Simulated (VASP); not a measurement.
# LiGa (Fd-3m) in VASP: a series of runs

Runs on LiGa. Level: r2SCAN. Tasks: single point.

Program: VASP 6.6.1. These are calculated values, not measurements. Logs are shortened: lines on timing, memory, paths and dates and some standing lists are left out, and cuts for length are marked.

### Step 1. The cell of the first run

It takes space group Fd-3m (No. 227, cubic). The conventional cell has a = 6.043 Å, b = 6.043 Å, c = 6.043 Å, α = 90.00°, β = 90.00°, γ = 90.00°. Within 3.5 Å of Li (site symmetry -43m) lie 4 Li at 2.62 Å and 10 Ga at 2.62 to 3.02 Å. Ga (site symmetry -43m) has 4 Ga at 2.62 Å and 10 Li at 2.62 to 3.02 Å within 3.5 Å.

### Step 2. Single point, r2SCAN (13.79 Å³/atom)

The input, POSCAR:

```
LiGa
1.0
    0.0000000000      3.0215333523      3.0215333523
    3.0215333523      0.0000000000      3.0215333523
    3.0215333523      3.0215333523      0.0000000000
Li Ga
2 2
Direct
    0.0000000000      0.0000000000      0.0000000000
    0.2500000000      0.2500000000      0.2500000000
    0.5000000000      0.5000000000      0.5000000000
    0.7500000000      0.7500000000      0.7500000000
```

The input, INCAR.step1:

```
SYSTEM = LiGa
PREC = Accurate
ENCUT = 520
ISMEAR = 0
SIGMA = 0.1
LREAL = .FALSE.
LASPH = .TRUE.
NELM = 80
NBANDS = 24
GGA = PE
ALGO = Normal
EDIFF = 1E-4
LWAVE = .TRUE.
LCHARG = .FALSE.
```

The input, INCAR.step2:

```
SYSTEM = LiGa
PREC = Accurate
ENCUT = 520
EDIFF = 1E-6
ISMEAR = 0
SIGMA = 0.1
LREAL = .FALSE.
LASPH = .TRUE.
NELM = 80
ALGO = Normal
ISIF = 2
LWAVE = .FALSE.
LCHARG = .FALSE.
METAGGA = R2SCAN
LMIXTAU = .TRUE.
NBANDS = 24
ISTART = 1
```

The input, KPOINTS:

```
regular mesh
0
G
  12 12 12
  0 0 0
```

Potentials or basis: VASP PAW PBE potentials, release 64 (Li_sv, Ga_d).

On the command line:

```sh
$ cat potpaw_PBE.64/Li_sv/POTCAR potpaw_PBE.64/Ga_d/POTCAR > POTCAR
$ cp INCAR.step1 INCAR
$ mpirun -np 1 vasp_std > vasp.out
$ cp INCAR.step2 INCAR
$ mpirun -np 1 vasp_std > vasp.out
```

OUTCAR:

```text
SYSTEM = LiGa
   PREC = Accurate
   ENCUT = 520
   EDIFF = 1E-6
   ISMEAR = 0
   LREAL = .FALSE.
   LASPH = .TRUE.
   NELM = 80
   ISIF = 2
   METAGGA = R2SCAN
   ISTART = 1

 ion  position               nearest neighbor table
   1  0.000  0.000  0.000-   4 2.62   4 2.62   4 2.62   4 2.62
   2  0.250  0.250  0.250-   3 2.62   3 2.62   3 2.62   3 2.62
   3  0.500  0.500  0.500-   2 2.62   2 2.62   2 2.62   2 2.62   4 2.62   4 2.62   4 2.62   4 2.62

   4  0.750  0.750  0.750-   3 2.62   3 2.62   3 2.62   1 2.62   3 2.62   1 2.62   1 2.62   1 2.62

  LATTYP: Found a face centered cubic cell.
 ALAT       =     6.0430667046

  Lattice vectors:

 A1 = (   0.0000000000,   3.0215333523,   3.0215333523)
 A2 = (   3.0215333523,   0.0000000000,   3.0215333523)
 A3 = (   3.0215333523,   3.0215333523,   0.0000000000)

Analysis of symmetry for initial positions (statically):
=====================================================================
 Subroutine PRICEL returns:
 Original cell was already a primitive cell.

 Routine SETGRP: Setting up the symmetry group for a
 face centered cubic supercell.

 Subroutine GETGRP returns: Found 48 space group operations
 (whereof 24 operations were pure point group operations)
 out of a pool of 48 trial point group operations.

The static configuration has the point symmetry T_d .
 The point group associated with its full space group is O_h .

Analysis of symmetry for dynamics (positions and initial velocities):
=====================================================================
 Subroutine PRICEL returns:
 Original cell was already a primitive cell.

 Routine SETGRP: Setting up the symmetry group for a
 face centered cubic supercell.

 Subroutine GETGRP returns: Found 48 space group operations
 (whereof 24 operations were pure point group operations)
 out of a pool of 48 trial point group operations.

The dynamic configuration has the point symmetry T_d .
 The point group associated with its full space group is O_h .

 Subroutine INISYM returns: Found 48 space group operations
 (whereof 24 operations are pure point group operations),
 and found     1 'primitive' translations

----------------------------------------------------------------------------------------

                                     Primitive cell

  volume of cell :      55.1712

  direct lattice vectors                    reciprocal lattice vectors
[... 91 lines left out ...]
   EDIFF  = 0.1E-05   stopping-criterion for ELM
   LREAL  =      F    real-space projection
   EDIFFG = 0.1E-04   stopping-criterion for IOM
   NSW    =      0    number of steps for IOM
   IBRION =     -1    ionic relax: 0-MD 1-quasi-New 2-CG
   NFREE  =      0    steps in history (QN), initial steepest desc. (CG)
   ISIF   =      2    stress and relaxation
   ISYM   =      2    0-nonsym 1-usesym 2-fastsym
   POTIM  = 0.5000    time-step for ionic-motion
   TEBEG  =    0.0;   TEEND  =   0.0 temperature during run
   PSTRESS=    0.0 pullay stress
   NELECT =      32.0000    total number of electrons
   NUPDOWN=      -1.0000    fix difference up-down
   EMIN   =  10.00;   EMAX   =-10.00  energy-range for DOS
   EFERMI =   0.00;   METHOD = LEGACY
   ISMEAR =     0;   SIGMA  =   0.10  broadening in eV -4-tet -1-fermi 0-gaus
   EFERMI_NEDOS =   21; number of points for ismear=-14 and -15
   IALGO  =     38    algorithm
   IMIX   =      4    mixing-type and parameters
     AMIX     =   0.40;   BMIX     =  1.00
     AMIX_MAG =   1.60;   BMIX_MAG =  1.00
  volume/ion in A,a.u.               =      13.79        93.08
  Fermi-wavevector in a.u.,A,eV,Ry     =   1.365277  2.579999 25.361004  1.863981
  Thomas-Fermi vector in A             =   2.491519
   LORBIT       =      0    0 simple, 1 ext, 2 COOP (PROOUT), +10 PAW based schemes
   METAGGA = R2SCAN    functional components
   LHFCALC =     F    Hartree Fock is set to
   AEXX    =    0.0000 exact exchange contribution
   IVDW    =     0    specifies the selected vdW correction
   LEPSILON=     F    determine dielectric tensor
   LRPA    =     F    only Hartree local field effects (RPA)
 non-spin polarized calculation
 Gauss-broadening in eV      SIGMA  =   0.10
  energy-cutoff  :      520.00
  volume of cell :       55.17
 maximum number of plane-waves:      1524
   NGX = 15   NGY = 15   NGZ = 15

 number of electron      31.9999980 magnetization

 Free energy of the ion-electron system (eV)
  ---------------------------------------------------
  ext. energy  EPLUGINS =         0.00000000
  ---------------------------------------------------
  free energy    TOTEN  =       -29.14310201 eV

  energy without entropy =      -29.14139824  energy(sigma->0) =      -29.14225012

 E-fermi :   6.3306     XC(G=0): -11.3252

 val. band max:        6.0842091145   @ k =   0.0833   0.0000   0.0000
 cond. band min:       6.3419052742   @ k =   0.4167   0.4167   0.0000
 fundamental gap:      0.2576961597
 Fermi energy:         6.3305999060

 k-point     1 :       0.0000    0.0000    0.0000
  band No.  band energies     occupation
      1     -43.1659      2.00000
      2     -43.1037      2.00000
      3     -10.1720      2.00000
      4     -10.1720      2.00000
      5     -10.1720      2.00000
      6     -10.1495      2.00000
[... 637 lines left out ...]
     23      14.4820      0.00000
     24      17.7063      0.00000

 [... further k-points ...]

------------------------ aborting loop because EDIFF is reached ----------------------------------------

  FORCE on cell =-STRESS in cart. coord.  units (eV):
  Direction    XX          YY          ZZ          XY          YZ          ZX
  --------------------------------------------------------------------------------------
  -------------------------------------------------------------------------------------
  Total        1.2517128      1.2517128      1.2517128     -0.0000000      0.0000000     -0.0000000
  in kB       36.3498888     36.3498888     36.3498888     -0.0000000      0.0000000     -0.0000000
  external PRESSURE =      36.3498888 kB  Pullay stress =       0.0000000 kB

 VOLUME and BASIS-vectors are now :
 -----------------------------------------------------------------------------
  energy-cutoff  :      520.00
  volume of cell :       55.17
      direct lattice vectors                 reciprocal lattice vectors
     0.000000000  3.021533352  3.021533352    -0.165478895  0.165478895  0.165478895
     3.021533352  0.000000000  3.021533352     0.165478895 -0.165478895  0.165478895
     3.021533352  3.021533352  0.000000000     0.165478895  0.165478895 -0.165478895

 POSITION                                       TOTAL-FORCE (eV/Angst)
 -----------------------------------------------------------------------------------
      0.00000      0.00000      0.00000         0.000000      0.000000      0.000000
      1.51077      1.51077      1.51077         0.000000      0.000000      0.000000
      3.02153      3.02153      3.02153        -0.000000     -0.000000     -0.000000
      4.53230      4.53230      4.53230         0.000000      0.000000      0.000000
 -----------------------------------------------------------------------------------
    total drift:                                0.000000     -0.000000      0.000000

  FREE ENERGIE OF THE ION-ELECTRON SYSTEM (eV)
  ---------------------------------------------------
  free  energy   TOTEN  =       -29.1431020069 eV

  energy  without entropy=      -29.1413982427  energy(sigma->0) =      -29.14225012
```

OSZICAR.step1:

```text
N       E                     dE             d eps       ncg     rms          rms(c)
DAV:   1     0.186258795514E+03    0.18626E+03   -0.14610E+04  3528   0.221E+03
DAV:   2     0.108748730076E+02   -0.17538E+03   -0.16752E+03  3712   0.438E+02
DAV:   3    -0.955224637537E+01   -0.20427E+02   -0.20194E+02  5240   0.108E+02
DAV:   4    -0.109580937501E+02   -0.14058E+01   -0.13764E+01  5304   0.231E+01
DAV:   5    -0.110094014709E+02   -0.51308E-01   -0.51220E-01  4584   0.377E+00    0.242E+00
DAV:   6    -0.108707683821E+02    0.13863E+00   -0.29825E-01  4480   0.810E+00    0.118E+00
DAV:   7    -0.108479556600E+02    0.22813E-01   -0.38481E-02  4912   0.214E+00    0.371E-01
DAV:   8    -0.108441470871E+02    0.38086E-02   -0.70073E-03  5320   0.908E-01    0.559E-02
DAV:   9    -0.108442103880E+02   -0.63301E-04   -0.73437E-04  4264   0.186E-01
   1 F= -.10844210E+02 E0= -.10842443E+02  d E =-.353567E-02
```

Run time: 7.4 min. Hardware: 1 thread of Oxide Virtual Turin-like, shared host; peak memory 0.2 GiB.

What came out:

| Property | Result |
| --- | --- |
| Free energy | -29.1431 eV |
| Band gap on the k mesh | zero (bands 16 and 17 overlap by 0.17 eV) |

Caveat: the cutoff is under 1.25 times the usual one of these potentials, so pressure, stress and relaxed cells hold a basis-set (Pulay) error; the PAW data sets were made with another functional, which shifts forces and pressure a little.

(Part 1 of 2 ends here.)
